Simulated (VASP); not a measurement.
# A VASP study of ZrO2 (rev-vdW-DF2): structure first, properties next

What structure does ZrO2 take at this level, and what are its properties? The steps: relaxing cell and atoms (rev-vdW-DF2), single point with fields (rev-vdW-DF2), bands along the symmetry lines (rev-vdW-DF2), total and projected DOS (rev-vdW-DF2), zone-centre phonons (rev-vdW-DF2), optical spectrum (rev-vdW-DF2), core-level energies (rev-vdW-DF2), bands along the symmetry lines (rev-vdW-DF2 + SOC) and band structure (TB-mBJ). The start is a cell from a database of measured crystal structures.

Method: rev-vdW-DF2; plane waves and PAW (Zr_sv, O), in the first sound run; inputs show where later runs differ, in VASP 6.6.1.

This is a report of a sequence of runs, with most program output left out.

## Step 1: The starting structure

Before any relaxation, the start is as follows. The structure is monoclinic, space group P2_1/c (No. 14). Conventional cell: a = 5.146 Å, b = 5.208 Å, c = 5.315 Å, α = 90.00°, β = 99.25°, γ = 90.00°. Nearest to Zr lie 7 O at 2.05 to 2.27 Å. Nearest to O lie 3 Zr at 2.05 to 2.16 Å. Nearest to O lie 4 Zr at 2.15 to 2.27 Å. Farther neighbours and most contacts between anions are not listed.

As a file:

```
Zr O
1.0
     5.14620    0.00000    0.00000
     0.00000    5.20820    0.00000
    -0.85434    0.00000    5.24639
Zr O
4 8
Cartesian
  1.2393 0.2057 1.0928
  3.4797 2.8098 1.5304
  3.0526 5.0025 4.1536
  0.8121 2.3984 3.7160
  0.0657 1.7276 1.8084
  4.6533 4.3317 0.8148
  4.2261 3.4806 3.4380
  -0.3614 0.8765 4.4316
  1.9043 3.9421 2.5141
  2.8147 1.3380 0.1091
  2.3875 1.2661 2.7323
  1.4772 3.8702 5.1373
```

## Step 2: Relaxing cell and atoms (rev-vdW-DF2)

The start need not lie at this functional's minimum. ISIF = 3 frees volume, shape and positions, and EDIFFG sets the threshold on forces and stress at which the search stops. rev-vdW-DF2 revises the exchange of vdW-DF2 for solids. LUSE_VDW switches on a nonlocal correlation term for dispersion.

Input file INCAR:

```
SYSTEM = ZrO2
PREC = Accurate
ENCUT = 520
EDIFF = 1E-06
NELM = 100
ISMEAR = 0
SIGMA = 0.05
LREAL = .FALSE.
ALGO = Normal
GGA = MK
AGGAC = 0
LUSE_VDW = .TRUE.
PARAM1 = 0.1234
PARAM2 = 0.711357
ZAB_VDW = -1.8867
LASPH = .TRUE.
NBANDS = 60
LORBIT = 11
LWAVE = .FALSE.
LCHARG = .FALSE.
KPAR = 8
IBRION = 2
NSW = 60
ISIF = 3
EDIFFG = -0.01
```

Input file POSCAR:

```
ZrO2
1.0
    5.1462000000      0.0000000000      0.0000000000
    0.0000000000      5.2082000000      0.0000000000
   -0.8543355407      0.0000000000      5.2463940982
Zr O
4 8
Direct
    0.2754000000      0.0395000000      0.2083000000
    0.7246000000      0.5395000000      0.2917000000
    0.7246000000      0.9605000000      0.7917000000
    0.2754000000      0.4605000000      0.7083000000
    0.0700000000      0.3317000000      0.3447000000
    0.9300000000      0.8317000000      0.1553000000
    0.9300000000      0.6683000000      0.6553000000
    0.0700000000      0.1683000000      0.8447000000
    0.4496000000      0.7569000000      0.4792000000
    0.5504000000      0.2569000000      0.0208000000
    0.5504000000      0.2431000000      0.5208000000
    0.4496000000      0.7431000000      0.9792000000
```

Input file KPOINTS:

```
Automatic mesh
0
Gamma
5 5 5
0 0 0
```

Potentials, in the order of the species: Zr_sv and O (PBE family, release 64).

Run with:

```bash
$ mpirun -np 8 vasp_std
```

It took 17 min on 8 MPI ranks of AMD EPYC 9R45, shared host; peak memory 6 GiB; 2.2 h of CPU time.

The gap is read on the k-mesh alone, so it is an upper bound where the band edges lie off the mesh. The PAW data sets were made with PBE, which is usual practice but a small mismatch for other functionals. The run keeps the 4 symmetry operations of its start, so it cannot find a distortion of lower symmetry.

The steps of the relaxation (22 of 31):

| step | energy less that of the first step (eV) | largest force (eV/Å) | pressure (GPa) | volume (Å³) |
| --- | --- | --- | --- | --- |
| 1 | 0.0000 | 0.2945 | 2.87 | 140.62 |
| 2 | 0.0264 | 0.4580 | -4.51 | 144.93 |
| 4 | -0.0221 | 0.0745 | -0.14 | 142.29 |
| 5 | -0.0235 | 0.0717 | -0.13 | 142.30 |
| 7 | -0.0240 | 0.0270 | 0.08 | 142.15 |
| 8 | -0.0242 | 0.0173 | -0.04 | 142.23 |
| 10 | -0.0243 | 0.0196 | 0.05 | 142.17 |
| 11 | -0.0243 | 0.0258 | 0.08 | 142.14 |
| 12 | -0.0244 | 0.0205 | 0.07 | 142.15 |
| 14 | -0.0244 | 0.0479 | -0.11 | 142.19 |
| 15 | -0.0246 | 0.0249 | -0.02 | 142.17 |
| 17 | -0.0249 | 0.0233 | -0.04 | 142.15 |
| 18 | -0.0252 | 0.0224 | -0.08 | 142.12 |
| 20 | -0.0252 | 0.0298 | -0.12 | 142.10 |
| 21 | -0.0253 | 0.0260 | -0.08 | 142.07 |
| 22 | -0.0256 | 0.0224 | -0.02 | 141.99 |
| 24 | -0.0256 | 0.0600 | 0.32 | 141.50 |
| 25 | -0.0259 | 0.0273 | 0.17 | 141.73 |
| 27 | -0.0263 | 0.0255 | -0.13 | 141.84 |
| 28 | -0.0264 | 0.0172 | -0.02 | 141.76 |
| 30 | -0.0264 | 0.0149 | 0.03 | 141.73 |
| 31 | -0.0265 | 0.0091 | 0.02 | 141.73 |

| cell as run | before | after | change |
| --- | --- | --- | --- |
| a (Å) | 5.146 | 5.148 | +0.0 % |
| b (Å) | 5.208 | 5.248 | +0.8 % |
| c (Å) | 5.315 | 5.315 | -0.0 % |
| volume (Å³/atom) | 11.72 | 11.81 | +0.8 % |

The atoms that moved most (Å, as changes of fractional coordinates times the final cell):

| atom | dx | dy | dz | length |
| --- | --- | --- | --- | --- |
| O6 | -0.023 | 0.051 | 0.039 | 0.068 |
| O7 | -0.023 | -0.051 | 0.039 | 0.068 |
| O5 | 0.023 | 0.051 | -0.039 | 0.068 |
| O8 | 0.023 | -0.051 | -0.039 | 0.068 |
| Zr2 | -0.007 | 0.013 | -0.007 | 0.016 |
| Zr1 | 0.007 | 0.013 | 0.007 | 0.016 |
| Zr3 | -0.007 | -0.013 | -0.007 | 0.016 |
| Zr4 | 0.007 | -0.013 | 0.007 | 0.016 |

The relaxed structure:

```xyz
12
Lattice="5.1476 0.0000 0.0000 0.0000 5.2482 0.0000 -0.8545 0.0000 5.2462" Properties=species:S:1:pos:R:3 pbc="T T T"
Zr    1.2464    0.2203    1.1000
Zr    3.4740    2.8444    1.5232
Zr    3.0467    5.0279    4.1463
Zr    0.8191    2.4038    3.7231
O     0.0889    1.7914    1.7692
O     4.6314    4.4155    0.8539
O     4.2042    3.4567    3.4770
O    -0.3383    0.8326    4.3923
O     1.8924    3.9795    2.5188
O     2.8280    1.3554    0.1043
O     2.4007    1.2687    2.7274
O     1.4651    3.8928    5.1419
```

Numbers from this step:

- electrons: 96
- bands: 60
- irreducible k-points: 39
- symmetry operations: 4
- free energy (TOTEN): -96.3552 eV
- Fermi energy: 5.900 eV
- pressure: 0.01781 GPa
- metallic: no
- valence top at k: 0, 0, 0
- conduction bottom at k: 0.4, 0, 0.2
- least direct gap at k: 0.4, 0, 0.2
- SCF cycles over all ionic steps: 199
- gap on the k-mesh: 3.631 eV
- least direct gap on the k-mesh: 3.675 eV

It ends with a largest force of 0.009 eV/Å and a pressure of 0.02 GPa. The volume lies +0.8 % from that of the database's start.

## Step 3: Single point with fields (rev-vdW-DF2)

A single point on the relaxed cell gives a clean self-consistent state, with density, ELF and potential written out.

INCAR, as its differences from that of step 2:

```diff
@@ -19,7 +19,5 @@
 LWAVE = .FALSE.
-LCHARG = .FALSE.
-KPAR = 8
-IBRION = 2
-NSW = 60
-ISIF = 3
-EDIFFG = -0.01
+LCHARG = .TRUE.
+ISIF = 2
+LELF = .TRUE.
+LVHAR = .TRUE.
```

Input file POSCAR:

```
ZrO2
1.0
    5.1476340698      0.0000000000      0.0000288461
    0.0000000000      5.2481547154      0.0000000000
   -0.8545391911      0.0000000000      5.2461993768
Zr O
4 8
Direct
    0.2769356940      0.0419720662      0.2096683446
    0.7230643060      0.5419720662      0.2903316554
    0.7230643060      0.9580279338      0.7903316554
    0.2769356940      0.4580279338      0.7096683446
    0.0732571363      0.3413453752      0.3372350184
    0.9267428637      0.8413453752      0.1627649816
    0.9267428637      0.6586546248      0.6627649816
    0.0732571363      0.1586546248      0.8372350184
    0.4473210472      0.7582589404      0.4801142094
    0.5526789528      0.2582589404      0.0198857906
    0.5526789528      0.2417410596      0.5198857906
    0.4473210472      0.7417410596      0.9801142094
```

KPOINTS is that of step 2.

Run with:

```bash
$ mpirun -np 8 vasp_std
```

Run time: 31 s. Hardware: 8 MPI ranks; peak memory 2 GiB.

Numbers from this step:

| Property | Result |
| --- | --- |
| SCF cycles | 15 |
| bands | 64 |
| free energy (TOTEN) | -96.3570 eV |
| Fermi energy | 5.965 eV |
| pressure | 0.02403 GPa |

Valence electrons inside each PAW sphere by angular momentum. Sphere charges, by row:

| atom | s (e) | p (e) | d (e) | tot (e) |
| --- | --- | --- | --- | --- |
| Zr1 | 2.179 | 6.056 | 1.382 | 9.617 |
| Zr2 | 2.179 | 6.056 | 1.382 | 9.617 |
| Zr3 | 2.179 | 6.056 | 1.382 | 9.617 |
| Zr4 | 2.179 | 6.056 | 1.382 | 9.617 |
| O5 | 1.56 | 3.522 | 0 | 5.082 |
| O6 | 1.56 | 3.522 | 0 | 5.082 |
| O7 | 1.56 | 3.522 | 0 | 5.082 |
| O8 | 1.56 | 3.522 | 0 | 5.082 |
| O9 | 1.554 | 3.522 | 0 | 5.076 |
| O10 | 1.554 | 3.522 | 0 | 5.076 |
| O11 | 1.554 | 3.522 | 0 | 5.076 |
| O12 | 1.554 | 3.522 | 0 | 5.076 |

Valence density in the ac plane at fractional y = 0.242, with atoms of O within 0.2 Å of it. It is the smooth field of the valence electrons, not physical close to the nuclei.

Values in e/Å³, 14 rows by 14 columns, each cell a mean:
```
0.7 1.1 0.8 0.4 0.2 0.5 1.6 3.9 3.2 1.1 0.3 0.1 0.1 0.3
2.1 3.1 1.8 0.6 0.2 0.3 0.6 0.9 0.7 0.3 0.1 0.1 0.2 0.6
2.4 3.1 1.6 0.6 0.3 0.2 0.2 0.3 0.2 0.1 0.1 0.1 0.2 0.8
1.1 1.2 0.7 0.4 0.3 0.2 0.2 0.2 0.3 0.2 0.1 0.1 0.2 0.5
0.3 0.3 0.3 0.3 0.2 0.2 0.4 0.9 1.1 0.7 0.3 0.1 0.1 0.2
0.1 0.1 0.2 0.2 0.2 0.4 1.3 3.8 4.3 1.9 0.5 0.1 0.1 0.1
0.2 0.3 0.3 0.2 0.2 0.5 2.3 6.4 6.3 2.4 0.5 0.1 0.1 0.1
0.6 0.9 0.7 0.3 0.2 0.5 1.7 4.1 3.4 1.2 0.3 0.1 0.1 0.2
1.6 2.2 1.3 0.5 0.2 0.3 0.6 1.0 0.8 0.3 0.1 0.1 0.2 0.5
1.8 2.3 1.3 0.5 0.3 0.2 0.2 0.3 0.2 0.1 0.1 0.1 0.2 0.6
0.9 1.0 0.7 0.5 0.4 0.3 0.2 0.2 0.3 0.2 0.1 0.1 0.2 0.4
0.3 0.3 0.3 0.3 0.3 0.3 0.4 0.9 1.1 0.6 0.2 0.1 0.1 0.2
0.1 0.1 0.2 0.2 0.2 0.4 1.2 3.6 4.1 1.8 0.4 0.1 0.1 0.1
0.2 0.3 0.3 0.2 0.2 0.5 2.3 6.5 6.3 2.4 0.5 0.1 0.1 0.1
```
Columns run along a (5.1 Å), rows up along c (5.3 Å). Atoms in or near the plane, at fractional coordinates: O at (0.55, 0.02), O at (0.55, 0.52).

Electrostatic potential energy in the ac plane at fractional y = 0.242, with atoms of O within 0.2 Å of it. With pseudopotentials it is smooth inside the atoms' cores, unlike the true potential.

Values in eV, 14 rows by 14 columns, each cell a mean:
```
  1  -4  -1   2   2   1 -12 -39 -32  -5   3   4   5   5
-18 -31 -13   0   1   1   0  -2   0   2   2   3   4   2
-23 -31 -11  -3  -3  -2   1   2   3   2   2   3   4   1
 -3  -6  -3  -5  -7  -3   0   2   2   2   2   3   4   3
  4   2  -1  -5  -6  -2   0  -3  -5   0   3   4   5   5
  5   3   1  -1  -1   0  -7 -36 -40 -14   3   5   5   5
  5   4   2   1   1   1 -22 -47 -47 -21   3   5   5   5
  2  -1   0   2   2   1 -13 -39 -32  -6   4   5   5   5
-10 -20  -7  -1   0   0   0  -4  -1   3   3   4   5   3
-14 -21  -8  -5  -6  -3   0   2   3   3   3   3   4   3
 -1  -3  -4 -10 -12  -7  -1   2   3   3   3   4   5   4
  4   1  -3  -9 -10  -4  -1  -2  -3   1   4   5   5   5
  5   2  -1  -3  -3  -1  -6 -36 -40 -13   3   5   5   5
  5   3   2   1   1   0 -22 -48 -48 -21   3   5   5   5
```
Columns run along a (5.1 Å; values clipped at the 3rd and 97th percentile), rows up along c (5.3 Å). Atoms in or near the plane, at fractional coordinates: O at (0.55, 0.02), O at (0.55, 0.52).

ELF in the ac plane at fractional y = 0.242, with atoms of O within 0.2 Å of it. It is the smooth field of the valence electrons, not physical close to the nuclei.

Ten even steps from '0' (0.03) to '9' (0.82), each cell a mean:
```
99841599995016
99951279851038
99940012100049
99521002320037
54100158984003
00000499897100
34311696797201
89841599995015
99940278851038
99831012200048
98421002320027
43111148984003
00000399997100
34411696697101
```
Columns run along a (5.1 Å), rows up along c (5.3 Å). Atoms in or near the plane, at fractional coordinates: O at (0.55, 0.02), O at (0.55, 0.52).

In this run the pressure is 0.02 GPa, small enough to go on.

## Step 4: Bands along the symmetry lines (rev-vdW-DF2)

Levels along the symmetry lines show where the bands peak and cross; KPOINTS_OPT computes them in the converged potential.

INCAR, as its differences from that of step 3:

```diff
@@ -16,8 +16,6 @@
 LASPH = .TRUE.
-NBANDS = 60
+NBANDS = 76
 LORBIT = 11
 LWAVE = .FALSE.
-LCHARG = .TRUE.
-ISIF = 2
-LELF = .TRUE.
-LVHAR = .TRUE.
+LCHARG = .FALSE.
+KPAR = 8
```

POSCAR is that of step 3.

KPOINTS is that of step 3.

Input file KPOINTS_OPT:

```
Line mode
12
Line-mode
Reciprocal
  0.00000000   0.00000000   0.00000000 GAMMA
  0.00000000   0.00000000   0.50000000 Y

  0.00000000   0.00000000   0.50000000 Y
 -0.43335461   0.00000000   0.57193708 H

 -0.43335461   0.00000000   0.57193708 H
 -0.50000000   0.00000000   0.50000000 C

 -0.50000000   0.00000000   0.50000000 C
 -0.50000000   0.50000000   0.50000000 E

 -0.50000000   0.50000000   0.50000000 E
 -0.56664539   0.50000000   0.42806292 M1

 -0.56664539   0.50000000   0.42806292 M1
 -0.50000000   0.50000000   0.00000000 A

 -0.50000000   0.50000000   0.00000000 A
 -0.50000000   0.00000000   0.00000000 X

 -0.50000000   0.00000000   0.00000000 X
 -0.56664539   0.00000000   0.42806292 H1

 -0.43335461   0.50000000   0.57193708 M
  0.00000000   0.50000000   0.50000000 D

  0.00000000   0.50000000   0.50000000 D
  0.00000000   0.50000000   0.00000000 Z

  0.00000000   0.00000000   0.50000000 Y
  0.00000000   0.50000000   0.50000000 D
```

Run with:

```bash
$ mpirun -np 8 vasp_std
```

It took 2 min on 8 MPI ranks; peak memory 6.1 GiB.

This step gave:

```
bands                             : 76
Fermi energy                      : 5.939 eV
pressure                          : 0.02909 GPa
least gap on mesh and path        : 3.597 eV
least direct gap on mesh and path : 3.652 eV
conduction bottom at k            : -0.5, 0, 0
least direct gap at k             : -0.5242, 0, 0.1557
```

The electronic bands at the labelled points (eV, zero at the valence-band top; v1 is the highest filled band, c1 the lowest empty one):

| point | v4 | v3 | v2 | v1 | c1 | c2 | c3 | c4 |
| --- | --- | --- | --- | --- | --- | --- | --- | --- |
| Γ | -0.65 | -0.45 | -0.18 | 0.00 | 3.92 | 4.40 | 4.65 | 4.88 |
| 0.55 of the way | -0.62 | -0.53 | -0.36 | -0.22 | 4.03 | 4.37 | 4.41 | 4.73 |
| Y | -0.76 | -0.76 | -0.42 | -0.42 | 4.18 | 4.18 | 4.51 | 4.51 |
| 0.45 of the way | -0.82 | -0.70 | -0.43 | -0.33 | 3.95 | 4.12 | 4.55 | 4.61 |
| H | -0.96 | -0.64 | -0.55 | -0.27 | 3.75 | 3.94 | 4.75 | 4.86 |
| 0.45 of the way | -0.95 | -0.75 | -0.48 | -0.33 | 3.78 | 3.88 | 4.78 | 4.84 |
| C | -0.88 | -0.88 | -0.40 | -0.40 | 3.83 | 3.83 | 4.81 | 4.81 |
| 0.45 of the way | -0.73 | -0.73 | -0.55 | -0.55 | 3.91 | 3.91 | 4.76 | 4.76 |
| E | -1.04 | -1.04 | -0.66 | -0.66 | 4.14 | 4.14 | 4.63 | 4.63 |
| 0.45 of the way | -1.03 | -1.03 | -0.66 | -0.66 | 4.14 | 4.14 | 4.64 | 4.64 |
| M1 | -1.00 | -1.00 | -0.65 | -0.65 | 4.15 | 4.15 | 4.66 | 4.66 |
| 0.55 of the way | -0.94 | -0.94 | -0.68 | -0.68 | 4.24 | 4.24 | 4.61 | 4.61 |
| A | -0.89 | -0.89 | -0.57 | -0.57 | 4.28 | 4.28 | 4.60 | 4.60 |
| 0.45 of the way | -0.85 | -0.64 | -0.60 | -0.39 | 3.95 | 4.19 | 4.71 | 4.85 |
| X | -0.65 | -0.59 | -0.36 | -0.08 | 3.60 | 4.52 | 4.69 | 4.78 |
| 0.45 of the way | -0.81 | -0.74 | -0.41 | -0.04 | 3.62 | 4.39 | 4.62 | 4.79 |
| H1 | -0.96 | -0.64 | -0.55 | -0.27 | 3.75 | 3.94 | 4.75 | 4.86 |
| jump to M | -1.00 | -1.00 | -0.65 | -0.65 | 4.15 | 4.15 | 4.66 | 4.66 |
| 0.55 of the way | -0.89 | -0.89 | -0.59 | -0.59 | 4.18 | 4.18 | 4.67 | 4.67 |
| D | -0.85 | -0.85 | -0.59 | -0.59 | 4.31 | 4.31 | 4.48 | 4.48 |
| 0.45 of the way | -0.78 | -0.78 | -0.50 | -0.50 | 4.38 | 4.38 | 4.64 | 4.64 |
| Z | -0.81 | -0.81 | -0.42 | -0.42 | 4.47 | 4.47 | 4.85 | 4.85 |
| jump to Y | -0.76 | -0.76 | -0.42 | -0.42 | 4.18 | 4.18 | 4.51 | 4.51 |
| 0.45 of the way | -0.72 | -0.72 | -0.54 | -0.54 | 4.20 | 4.20 | 4.63 | 4.63 |
| D | -0.85 | -0.85 | -0.59 | -0.59 | 4.31 | 4.31 | 4.48 | 4.48 |

Of the projections kept (Zr, O), the largest for each band there; the rest of the weight can lie on other orbitals:

| point | v4 | v3 | v2 | v1 | c1 | c2 | c3 | c4 |
| --- | --- | --- | --- | --- | --- | --- | --- | --- |
| Γ | O 0.91 | O 0.94 | O 0.95 | O 1.00 | Zr 0.96 | Zr 0.98 | Zr 0.87 | Zr 0.91 |
| Y | O 0.92 | O 0.92 | O 0.96 | O 0.96 | Zr 0.85 | Zr 0.85 | Zr 0.95 | Zr 0.95 |
| H | O 0.91 | O 0.95 | O 0.93 | O 0.97 | Zr 0.89 | Zr 0.91 | Zr 0.84 | Zr 0.84 |
| C | O 0.93 | O 0.93 | O 0.95 | O 0.95 | Zr 0.90 | Zr 0.90 | Zr 0.83 | Zr 0.83 |
| E | O 0.87 | O 0.87 | O 0.94 | O 0.94 | Zr 0.83 | Zr 0.83 | Zr 0.92 | Zr 0.92 |
| M1 | O 0.88 | O 0.88 | O 0.93 | O 0.93 | Zr 0.83 | Zr 0.83 | Zr 0.91 | Zr 0.91 |

The path lowers the gap by 0.03 eV against the mesh alone, so a band edge lies off the mesh.

On this path the gap is indirect, 3.60 eV, with the valence top at Γ and the conduction bottom at X. The least direct gap is 3.65 eV.

## Step 5: Total and projected DOS (rev-vdW-DF2)

Here the states are counted by energy and projected on the atoms. The mesh is finer than in the run before.

INCAR, as its differences from that of step 4:

```diff
@@ -5,3 +5,3 @@
 NELM = 100
-ISMEAR = 0
+ISMEAR = -5
 SIGMA = 0.05
@@ -21 +21,2 @@
 KPAR = 8
+NEDOS = 2001
```

POSCAR is that of step 4.

Input file KPOINTS:

```
Automatic mesh
0
Gamma
8 8 8
0 0 0
```

Run with:

```bash
$ mpirun -np 8 vasp_std
```

Wall time 2.5 min (8 MPI ranks); peak memory 12 GiB; 20 min of CPU time.

This step gave:

```yaml
irreducible_k_points: 170
free_energy_toten: -96.3569 eV
fermi_energy: 5.668 eV
pressure: 0.02911 GPa
conduction_bottom_at_k: 0.5, 0, 0
least_direct_gap_at_k: 0.5, 0, 0.125
gap_on_the_k_mesh: 3.597 eV
least_direct_gap_on_the_k_mesh: 3.659 eV
```

The density of states has structure finer than the step of the table below, so its rows give means over 0.5 eV, whole bins alone (the curve runs from -12.0 to 5.29 eV). Peaks (eV: height): total -4.01: 14.1, -3.81: 13.7, -1.22: 13.9, -0.71: 13.9; O p -4.01: 6.81, -3.81: 6.77, -1.43: 8.77, -0.71: 9.63; Zr d -4.01: 2.40, 4.25: 5.72, 4.77: 7.78, 5.18: 7.21; Zr p -3.81: 0.257, -3.29: 0.259, -1.43: 0.281, -0.91: 0.272; Zr s -4.42: 0.291, -3.81: 0.217, -3.29: 0.198, -3.08: 0.189.

States under -12.0 eV and over 5.3 eV are left out. The density of states by energy, zero at the valence-band top; means over each step; values in states/eV/cell:

| energy (eV) | total | O p | Zr d | Zr p | Zr s | O s |
| --- | --- | --- | --- | --- | --- | --- |
| -5.5 | 0 | 0 | 0 | 0 | 0 | 0 |
| -5.0 | 0.890 | 0.400 | 0.114 | 0.00613 | 0.0457 | 0.00184 |
| -4.5 | 8.21 | 3.89 | 1.32 | 0.0996 | 0.248 | 0.0208 |
| -4.0 | 12.2 | 5.94 | 2.08 | 0.206 | 0.196 | 0.0349 |
| -3.5 | 9.25 | 4.74 | 1.36 | 0.189 | 0.175 | 0.0394 |
| -3.0 | 8.33 | 4.53 | 1.02 | 0.173 | 0.164 | 0.0540 |
| -2.5 | 9.11 | 5.20 | 0.986 | 0.186 | 0.133 | 0.0564 |
| -2.0 | 11.1 | 6.67 | 1.15 | 0.186 | 0.131 | 0.0549 |
| -1.5 | 12.6 | 8.06 | 1.02 | 0.241 | 0.0905 | 0.0418 |
| -1.0 | 13.0 | 8.77 | 0.710 | 0.243 | 0.0541 | 0.0239 |
| -0.5 | 9.88 | 6.96 | 0.326 | 0.147 | 0.0276 | 0.0140 |
| 0.0 | 1.23 | 0.881 | 0.0183 | 0.00557 | 0.00140 | 0.00145 |
| 0.5 | 0 | 0 | 0 | 0 | 0 | 0 |
| 1.0 | 0 | 0 | 0 | 0 | 0 | 0 |
| 1.5 | 0 | 0 | 0 | 0 | 0 | 0 |
| 2.0 | 0 | 0 | 0 | 0 | 0 | 0 |
| 2.5 | 0 | 0 | 0 | 0 | 0 | 0 |
| 3.0 | 0 | 0 | 0 | 0 | 0 | 0 |
| 3.5 | 0.251 | 0.0241 | 0.162 | 6.4e-4 | 0.00199 | 2.4e-4 |
| 4.0 | 4.55 | 0.432 | 2.96 | 0.0204 | 0.0247 | 0.0121 |
| 4.5 | 8.70 | 0.750 | 5.94 | 0.0415 | 0.0375 | 0.0415 |
| 5.0 | 8.13 | 0.815 | 5.60 | 0.0479 | 0.0316 | 0.0550 |

The gap on this mesh is 3.60 eV. In the top eV of the valence band the largest shares in the PAW spheres are O p 70 %; in the lowest eV of the conduction band, Zr d 66 % and O p 9 %. The rest lies in smaller channels or between the spheres.

[end of part 1 of 2]

[Lines on the potential files, build, host, timing and source positions are cut from VASP's logs without a mark.]

[Logs are printed without paths, hosts, clocks, repeated set-up lines and the standing remarks that a program may print on its own settings, such as how far it seeks lower states.]

[Hosts, paths, dates, database ids (printed as entryN), source tags and the programs' standing remarks are cut or masked in the printed files.]

[A measured line is paired with the nearest computed mode of its activity, which favours agreement.]

[In band tables of VASP the shares of atoms and orbitals are scaled to a sum of 1 inside the atoms' spheres.]
